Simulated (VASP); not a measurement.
# Cs2HfF6 (Cs2HfF6 (P-3m1)) (P-3m1) in VASP: single point with r2SCAN

Aim: the single point of Cs2HfF6 (Cs2HfF6 (P-3m1)) with r2SCAN.

All numbers are computed with VASP 6.6.1; they aren't measurements. Logs are shortened: lines on timing, memory, paths and dates and some standing lists are left out, and cuts for length are marked.

### 1 The cell of the first run

Symmetry: P-3m1, No. 164, trigonal system. Conventional cell: a = 6.382 Å, b = 6.382 Å, c = 4.984 Å, α = 90.00°, β = 90.00°, γ = 120.00°. Cs (site symmetry 3m) has 12 F at 3.11 to 3.30 Å and 3 Hf at 3.98 Å within 4.1 Å. Hf (site symmetry -3m) has 6 F at 2.01 Å within 2.7 Å. F (site symmetry m) has 1 Hf at 2.01 Å within 2.7 Å.

### 2 Single point, r2SCAN

File POSCAR:

```
Cs2HfF6
1.0
    6.3819662188      0.0000000000      0.0000000000
   -3.1909831094      5.5269448716      0.0000000000
    0.0000000000      0.0000000000      4.9844061562
Cs Hf F
2 1 6
Direct
    0.3333333333      0.6666666667      0.6968548761
    0.6666666667      0.3333333333      0.3031451239
    0.0000000000      0.0000000000      0.0000000000
    0.8486448956      0.1513551044      0.7779052421
    0.8486448956      0.6972897911      0.7779052421
    0.3027102089      0.1513551044      0.7779052421
    0.1513551044      0.8486448956      0.2220947579
    0.1513551044      0.3027102089      0.2220947579
    0.6972897911      0.8486448956      0.2220947579
```

File INCAR.step1:

```
  ALGO = Normal
  EDIFF = 1E-4
  ENCUT = 520
  GGA = PE
  ISMEAR = 0
  LASPH = T
  LCHARG = F
  LREAL = F
  LWAVE = T
  NBANDS = 45
  NELM = 100
  PREC = Accurate
  SIGMA = 0.01
```

File INCAR.step2:

```
  ALGO = Normal
  EDIFF = 1E-7
  ENCUT = 520
  ISIF = 2
  ISMEAR = 0
  ISTART = 1
  LASPH = T
  LCHARG = F
  LMIXTAU = T
  LREAL = F
  LWAVE = F
  METAGGA = R2SCAN
  NBANDS = 45
  NELM = 100
  PREC = Accurate
  SIGMA = 0.01
```

File KPOINTS:

```
k-points
0
Gamma
  5 5 6
```

Potentials or basis: VASP PAW PBE potentials, release 64 (Cs_sv, Hf_pv, F).

Started as:

```
$ cat potpaw_PBE.64/Cs_sv/POTCAR potpaw_PBE.64/Hf_pv/POTCAR potpaw_PBE.64/F/POTCAR > POTCAR
$ cp INCAR.step1 INCAR
$ mpirun -np 1 vasp_std > vasp.out
$ cp INCAR.step2 INCAR
$ mpirun -np 1 vasp_std > vasp.out
```

OUTCAR:

```text
EDIFF = 1E-7
   ENCUT = 520
   ISIF = 2
   ISMEAR = 0
   ISTART = 1
   LASPH = T
   LREAL = F
   METAGGA = R2SCAN
   NELM = 100
   PREC = Accurate

 ion  position               nearest neighbor table
   1  0.333  0.667  0.697-
   2  0.667  0.333  0.303-
   3  0.000  0.000  0.000-   4 2.01   7 2.01   6 2.01   9 2.01   8 2.01   5 2.01
   4  0.849  0.151  0.778-   3 2.01
   5  0.849  0.697  0.778-   3 2.01
   6  0.303  0.151  0.778-   3 2.01
   7  0.151  0.849  0.222-   3 2.01
   8  0.151  0.303  0.222-   3 2.01
   9  0.697  0.849  0.222-   3 2.01

  LATTYP: Found a hexagonal cell.
 ALAT       =     6.3819662188
 C/A-ratio  =     0.7810141867

  Lattice vectors:

 A1 = (   6.3819662188,   0.0000000000,   0.0000000000)
 A2 = (  -3.1909831094,   5.5269448716,   0.0000000000)
 A3 = (   0.0000000000,   0.0000000000,   4.9844061562)

Analysis of symmetry for initial positions (statically):
=====================================================================
 Subroutine PRICEL returns:
 Original cell was already a primitive cell.

 Routine SETGRP: Setting up the symmetry group for a
 hexagonal supercell.

 Subroutine GETGRP returns: Found 12 space group operations
 (whereof 12 operations were pure point group operations)
 out of a pool of 24 trial point group operations.

The static configuration has the point symmetry D_3d.

Analysis of symmetry for dynamics (positions and initial velocities):
=====================================================================
 Subroutine PRICEL returns:
 Original cell was already a primitive cell.

 Routine SETGRP: Setting up the symmetry group for a
 hexagonal supercell.

 Subroutine GETGRP returns: Found 12 space group operations
 (whereof 12 operations were pure point group operations)
 out of a pool of 24 trial point group operations.

The dynamic configuration has the point symmetry D_3d.

 Subroutine INISYM returns: Found 12 space group operations
 (whereof 12 operations are pure point group operations),
 and found     1 'primitive' translations

----------------------------------------------------------------------------------------

                                     Primitive cell

  volume of cell :     175.8138

  direct lattice vectors                    reciprocal lattice vectors
     6.381966219  0.000000000  0.000000000     0.156691522  0.090465892  0.000000000
    -3.190983109  5.526944872  0.000000000     0.000000000  0.180931785  0.000000000
     0.000000000  0.000000000  4.984406156     0.000000000  0.000000000  0.200625705

  length of vectors
     6.381966219  6.381966219  4.984406156     0.180931785  0.180931785  0.200625705

  position of ions in fractional coordinates (direct lattice)
     0.333333333  0.666666667  0.696854876
     0.666666667  0.333333333  0.303145124
     0.000000000  0.000000000  0.000000000
     0.848644896  0.151355104  0.777905242
     0.848644896  0.697289791  0.777905242
     0.302710209  0.151355104  0.777905242
     0.151355104  0.848644896  0.222094758
     0.151355104  0.302710209  0.222094758
     0.697289791  0.848644896  0.222094758

  ion indices of the primitive-cell ions
   primitive index   ion index
                 1           1
                 2           2
                 3           3
                 4           4
                 5           5
                 6           6
                 7           7
                 8           8
                 9           9

----------------------------------------------------------------------------------------

 KPOINTS: k-points

Automatic generation of k-mesh.
 Grid dimensions read from file:
 generate k-points for:    5    5    6

 Generating k-lattice:

  Cartesian coordinates                     Fractional coordinates (reciprocal lattice)
     0.031338304  0.018093178  0.000000000     0.200000000 -0.000000000  0.000000000
     0.000000000  0.036186357  0.000000000     0.000000000  0.200000000  0.000000000
     0.000000000  0.000000000  0.033437618     0.000000000  0.000000000  0.166666667

  Length of vectors
     0.036186357  0.036186357  0.033437618

  Shift w.r.t. Gamma in fractional coordinates (k-lattice)
     0.000000000  0.000000000  0.000000000

 Subroutine IBZKPT returns following result:
 ===========================================

 Found     24 irreducible k-points:

 Following reciprocal coordinates:
            Coordinates               Weight
  0.000000  0.000000  0.000000      1.000000
  0.200000  0.000000  0.000000      6.000000
  0.400000 -0.000000  0.000000      6.000000
  0.200000  0.200000  0.000000      6.000000
  0.400000  0.200000  0.000000      6.000000
  0.000000  0.000000  0.166667      2.000000
[... 16 lines left out ...]
  0.200000  0.200000  0.500000      6.000000
  0.400000  0.200000  0.500000      6.000000
   k-points           NKPTS =     24   k-points in BZ     NKDIM =     24   number of bands    NBANDS=     45
   number of dos      NEDOS =    301   number of ions     NIONS =      9
   total plane-waves  NPLWV =  92160
   dimension x,y,z NGX =    48 NGY =   48 NGZ =   40
   dimension x,y,z NGXF=    96 NGYF=   96 NGZF=   80
   ions per type =               2   1   6
   NGX,Y,Z   is equivalent  to a cutoff of  12.50, 12.50, 13.34 a.u.
   NGXF,Y,Z  is equivalent  to a cutoff of  25.01, 25.01, 26.68 a.u.
 SYSTEM =  unknown system
   PREC   = accura    normal or accurate (medium, high low for compatibility)
   ISTART =      1    job   : 0-new  1-cont  2-samecut
   ICHARG =      0    charge: 1-file 2-atom 10-const
   ISPIN  =      1    spin polarized calculation?
   LNONCOLLINEAR =      F non collinear calculations
   LSORBIT =      F    spin-orbit coupling
   LASPH  =      T    aspherical Exc in radial PAW
   ENCUT  =  520.0 eV  38.22 Ry    6.18 a.u.  11.87 11.87  9.27*2*pi/ulx,y,z
   NELM   =    100;   NELMIN=  2; NELMDL=  0     # of ELM steps
   EDIFF  = 0.1E-06   stopping-criterion for ELM
   LREAL  =      F    real-space projection
   EDIFFG = 0.1E-05   stopping-criterion for IOM
   NSW    =      0    number of steps for IOM
   IBRION =     -1    ionic relax: 0-MD 1-quasi-New 2-CG
   NFREE  =      0    steps in history (QN), initial steepest desc. (CG)
   ISIF   =      2    stress and relaxation
   ISYM   =      2    0-nonsym 1-usesym 2-fastsym
   POTIM  = 0.5000    time-step for ionic-motion
   TEBEG  =    0.0;   TEEND  =   0.0 temperature during run
   PSTRESS=    0.0 pullay stress
   NELECT =      70.0000    total number of electrons
   NUPDOWN=      -1.0000    fix difference up-down
   EMIN   =  10.00;   EMAX   =-10.00  energy-range for DOS
   EFERMI =   0.00;   METHOD = LEGACY
   ISMEAR =     0;   SIGMA  =   0.01  broadening in eV -4-tet -1-fermi 0-gaus
   EFERMI_NEDOS =   21; number of points for ismear=-14 and -15
   IALGO  =     38    algorithm
   IMIX   =      4    mixing-type and parameters
     AMIX     =   0.40;   BMIX     =  1.00
     AMIX_MAG =   1.60;   BMIX_MAG =  1.00
  volume/ion in A,a.u.               =      19.53       131.83
  Fermi-wavevector in a.u.,A,eV,Ry     =   1.204360  2.275911 19.735035  1.450484
  Thomas-Fermi vector in A             =   2.340088
   LORBIT       =      0    0 simple, 1 ext, 2 COOP (PROOUT), +10 PAW based schemes
   METAGGA = R2SCAN    functional components
   LHFCALC =     F    Hartree Fock is set to
   AEXX    =    0.0000 exact exchange contribution
   IVDW    =     0    specifies the selected vdW correction
   LEPSILON=     F    determine dielectric tensor
   LRPA    =     F    only Hartree local field effects (RPA)
 non-spin polarized calculation
 Gauss-broadening in eV      SIGMA  =   0.01
  energy-cutoff  :      520.00
  volume of cell :      175.81
 maximum number of plane-waves:      4764
 NGX is ok and might be reduce to    48
   NGX = 23   NGY = 23   NGZ = 19

 number of electron      69.9999997 magnetization

 Free energy of the ion-electron system (eV)
  ---------------------------------------------------
  ext. energy  EPLUGINS =         0.00000000
  ---------------------------------------------------
  free energy    TOTEN  =      -147.51160240 eV

  energy without entropy =     -147.51160240  energy(sigma->0) =     -147.51160240

 E-fermi :  -3.1584     XC(G=0):  -9.2782

 val. band max:       -3.2063024770   @ k =   0.0000   0.0000   0.1667
 cond. band min:       5.0410498069   @ k =   0.0000   0.0000   0.0000
 fundamental gap:      8.2473522839
 Fermi energy:        -3.1584023155

 k-point     1 :       0.0000    0.0000    0.0000
  band No.  band energies     occupation
      1     -31.7151      2.00000
      2     -31.7151      2.00000
      3     -31.6859      2.00000
      4     -24.0692      2.00000
      5     -23.8209      2.00000
      6     -23.8209      2.00000
[... 37 lines left out ...]
     44       8.0356      0.00000
     45       8.1883      0.00000

 k-point     2 :       0.2000    0.0000    0.0000
  band No.  band energies     occupation
      1     -31.7153      2.00000
      2     -31.7152      2.00000
      3     -31.6858      2.00000
      4     -24.0551      2.00000
      5     -23.8271      2.00000
      6     -23.8202      2.00000
[... 37 lines left out ...]
     44       8.1299      0.00000
     45       8.3570      0.00000

 k-point     3 :       0.4000   -0.0000    0.0000
  band No.  band energies     occupation
      1     -31.7156      2.00000
      2     -31.7152      2.00000
      3     -31.6857      2.00000
      4     -24.0315      2.00000
      5     -23.8366      2.00000
      6     -23.8193      2.00000
[... 37 lines left out ...]
     44       8.2100      0.00000
     45       8.2969      0.00000

 k-point     4 :       0.2000    0.2000    0.0000
  band No.  band energies     occupation
      1     -31.7155      2.00000
      2     -31.7152      2.00000
      3     -31.6858      2.00000
      4     -24.0358      2.00000
      5     -23.8332      2.00000
      6     -23.8218      2.00000
[... 901 lines left out ...]
     44       8.2340      0.00000
     45       9.1210      0.00000

 k-point    23 :       0.2000    0.2000    0.5000
  band No.  band energies     occupation
      1     -31.7145      2.00000
      2     -31.7144      2.00000
      3     -31.6891      2.00000
      4     -23.9702      2.00000
      5     -23.8627      2.00000
      6     -23.8500      2.00000
[... 37 lines left out ...]
     44       8.4111      0.00000
     45       8.7615      0.00000

 k-point    24 :       0.4000    0.2000    0.5000
  band No.  band energies     occupation
      1     -31.7146      2.00000
      2     -31.7144      2.00000
      3     -31.6890      2.00000
      4     -23.9633      2.00000
      5     -23.8654      2.00000
      6     -23.8532      2.00000
[... 37 lines left out ...]
     44       8.2742      0.00000
     45       8.6519      0.00000

------------------------ aborting loop because EDIFF is reached ----------------------------------------

  FORCE on cell =-STRESS in cart. coord.  units (eV):
  Direction    XX          YY          ZZ          XY          YZ          ZX
  --------------------------------------------------------------------------------------
  -------------------------------------------------------------------------------------
  Total       -1.0800333     -1.0800333     -0.9989636     -0.0000000      0.0000000      0.0000000
  in kB       -9.8422561     -9.8422561     -9.1034749     -0.0000000      0.0000000      0.0000000
  external PRESSURE =      -9.5959957 kB  Pullay stress =       0.0000000 kB

 VOLUME and BASIS-vectors are now :
 -----------------------------------------------------------------------------
  energy-cutoff  :      520.00
  volume of cell :      175.81
      direct lattice vectors                 reciprocal lattice vectors
     6.381966219  0.000000000  0.000000000     0.156691522  0.090465892  0.000000000
    -3.190983109  5.526944872  0.000000000     0.000000000  0.180931785  0.000000000
     0.000000000  0.000000000  4.984406156     0.000000000  0.000000000  0.200625705

 POSITION                                       TOTAL-FORCE (eV/Angst)
 -----------------------------------------------------------------------------------
     -0.00000      3.68463      3.47341         0.000000      0.000000     -0.003004
      3.19098      1.84231      1.51100         0.000000      0.000000      0.003004
      0.00000      0.00000      0.00000         0.000000      0.000000      0.000000
      4.93305      0.83653      3.87740         0.154381     -0.089132      0.115360
      3.19098      3.85388      3.87740         0.000000      0.178263      0.115360
      1.44891      0.83653      3.87740        -0.154381     -0.089132      0.115360
     -1.74207      4.69041      1.10701        -0.154381      0.089132     -0.115360
     -0.00000      1.67306      1.10701         0.000000     -0.178263     -0.115360
      1.74207      4.69041      1.10701         0.154381      0.089132     -0.115360
 -----------------------------------------------------------------------------------
    total drift:                                0.000000     -0.000000      0.000000

  FREE ENERGIE OF THE ION-ELECTRON SYSTEM (eV)
  ---------------------------------------------------
  free  energy   TOTEN  =      -147.5116023992 eV

  energy  without entropy=     -147.5116023992  energy(sigma->0) =     -147.51160240
```

Wall time 16 min (1 thread of Intel Xeon Platinum 8259CL at 2.50GHz (Skylake/Cascade Lake), shared host); peak memory 0.42 GiB.

Results:

```
Free energy            : -147.5116 eV
Pressure               : -1.0 GPa
Largest force          : 0.212 eV/Å
Band gap on the k mesh : 8.25 eV, indirect (least direct gap 8.26 eV)
```

Forces on the atoms (eV/Å):
```
Cs   0.000  0.000 -0.003
Cs   0.000  0.000  0.003
Hf   0.000  0.000  0.000
F    0.154 -0.089  0.115
F    0.000  0.178  0.115
F   -0.154 -0.089  0.115
F   -0.154  0.089 -0.115
F    0.000 -0.178 -0.115
F    0.154  0.089 -0.115
```

Levels at points of the mesh, in eV from the valence-band top:
```tsv
k point	band 33	band 34	band 35	band 36	band 37	band 38
(0.00, 0.00, 0.00)	-0.03	-0.01	-0.01	8.25	8.42	8.42
(0.00, 0.00, 0.50)	-0.14	-0.03	-0.03	8.59	8.59	8.65
```

Caveat: the PAW data sets were made with another functional, which shifts forces and pressure a little; spin-orbit coupling is left out, which moves the levels of the heavy elements.
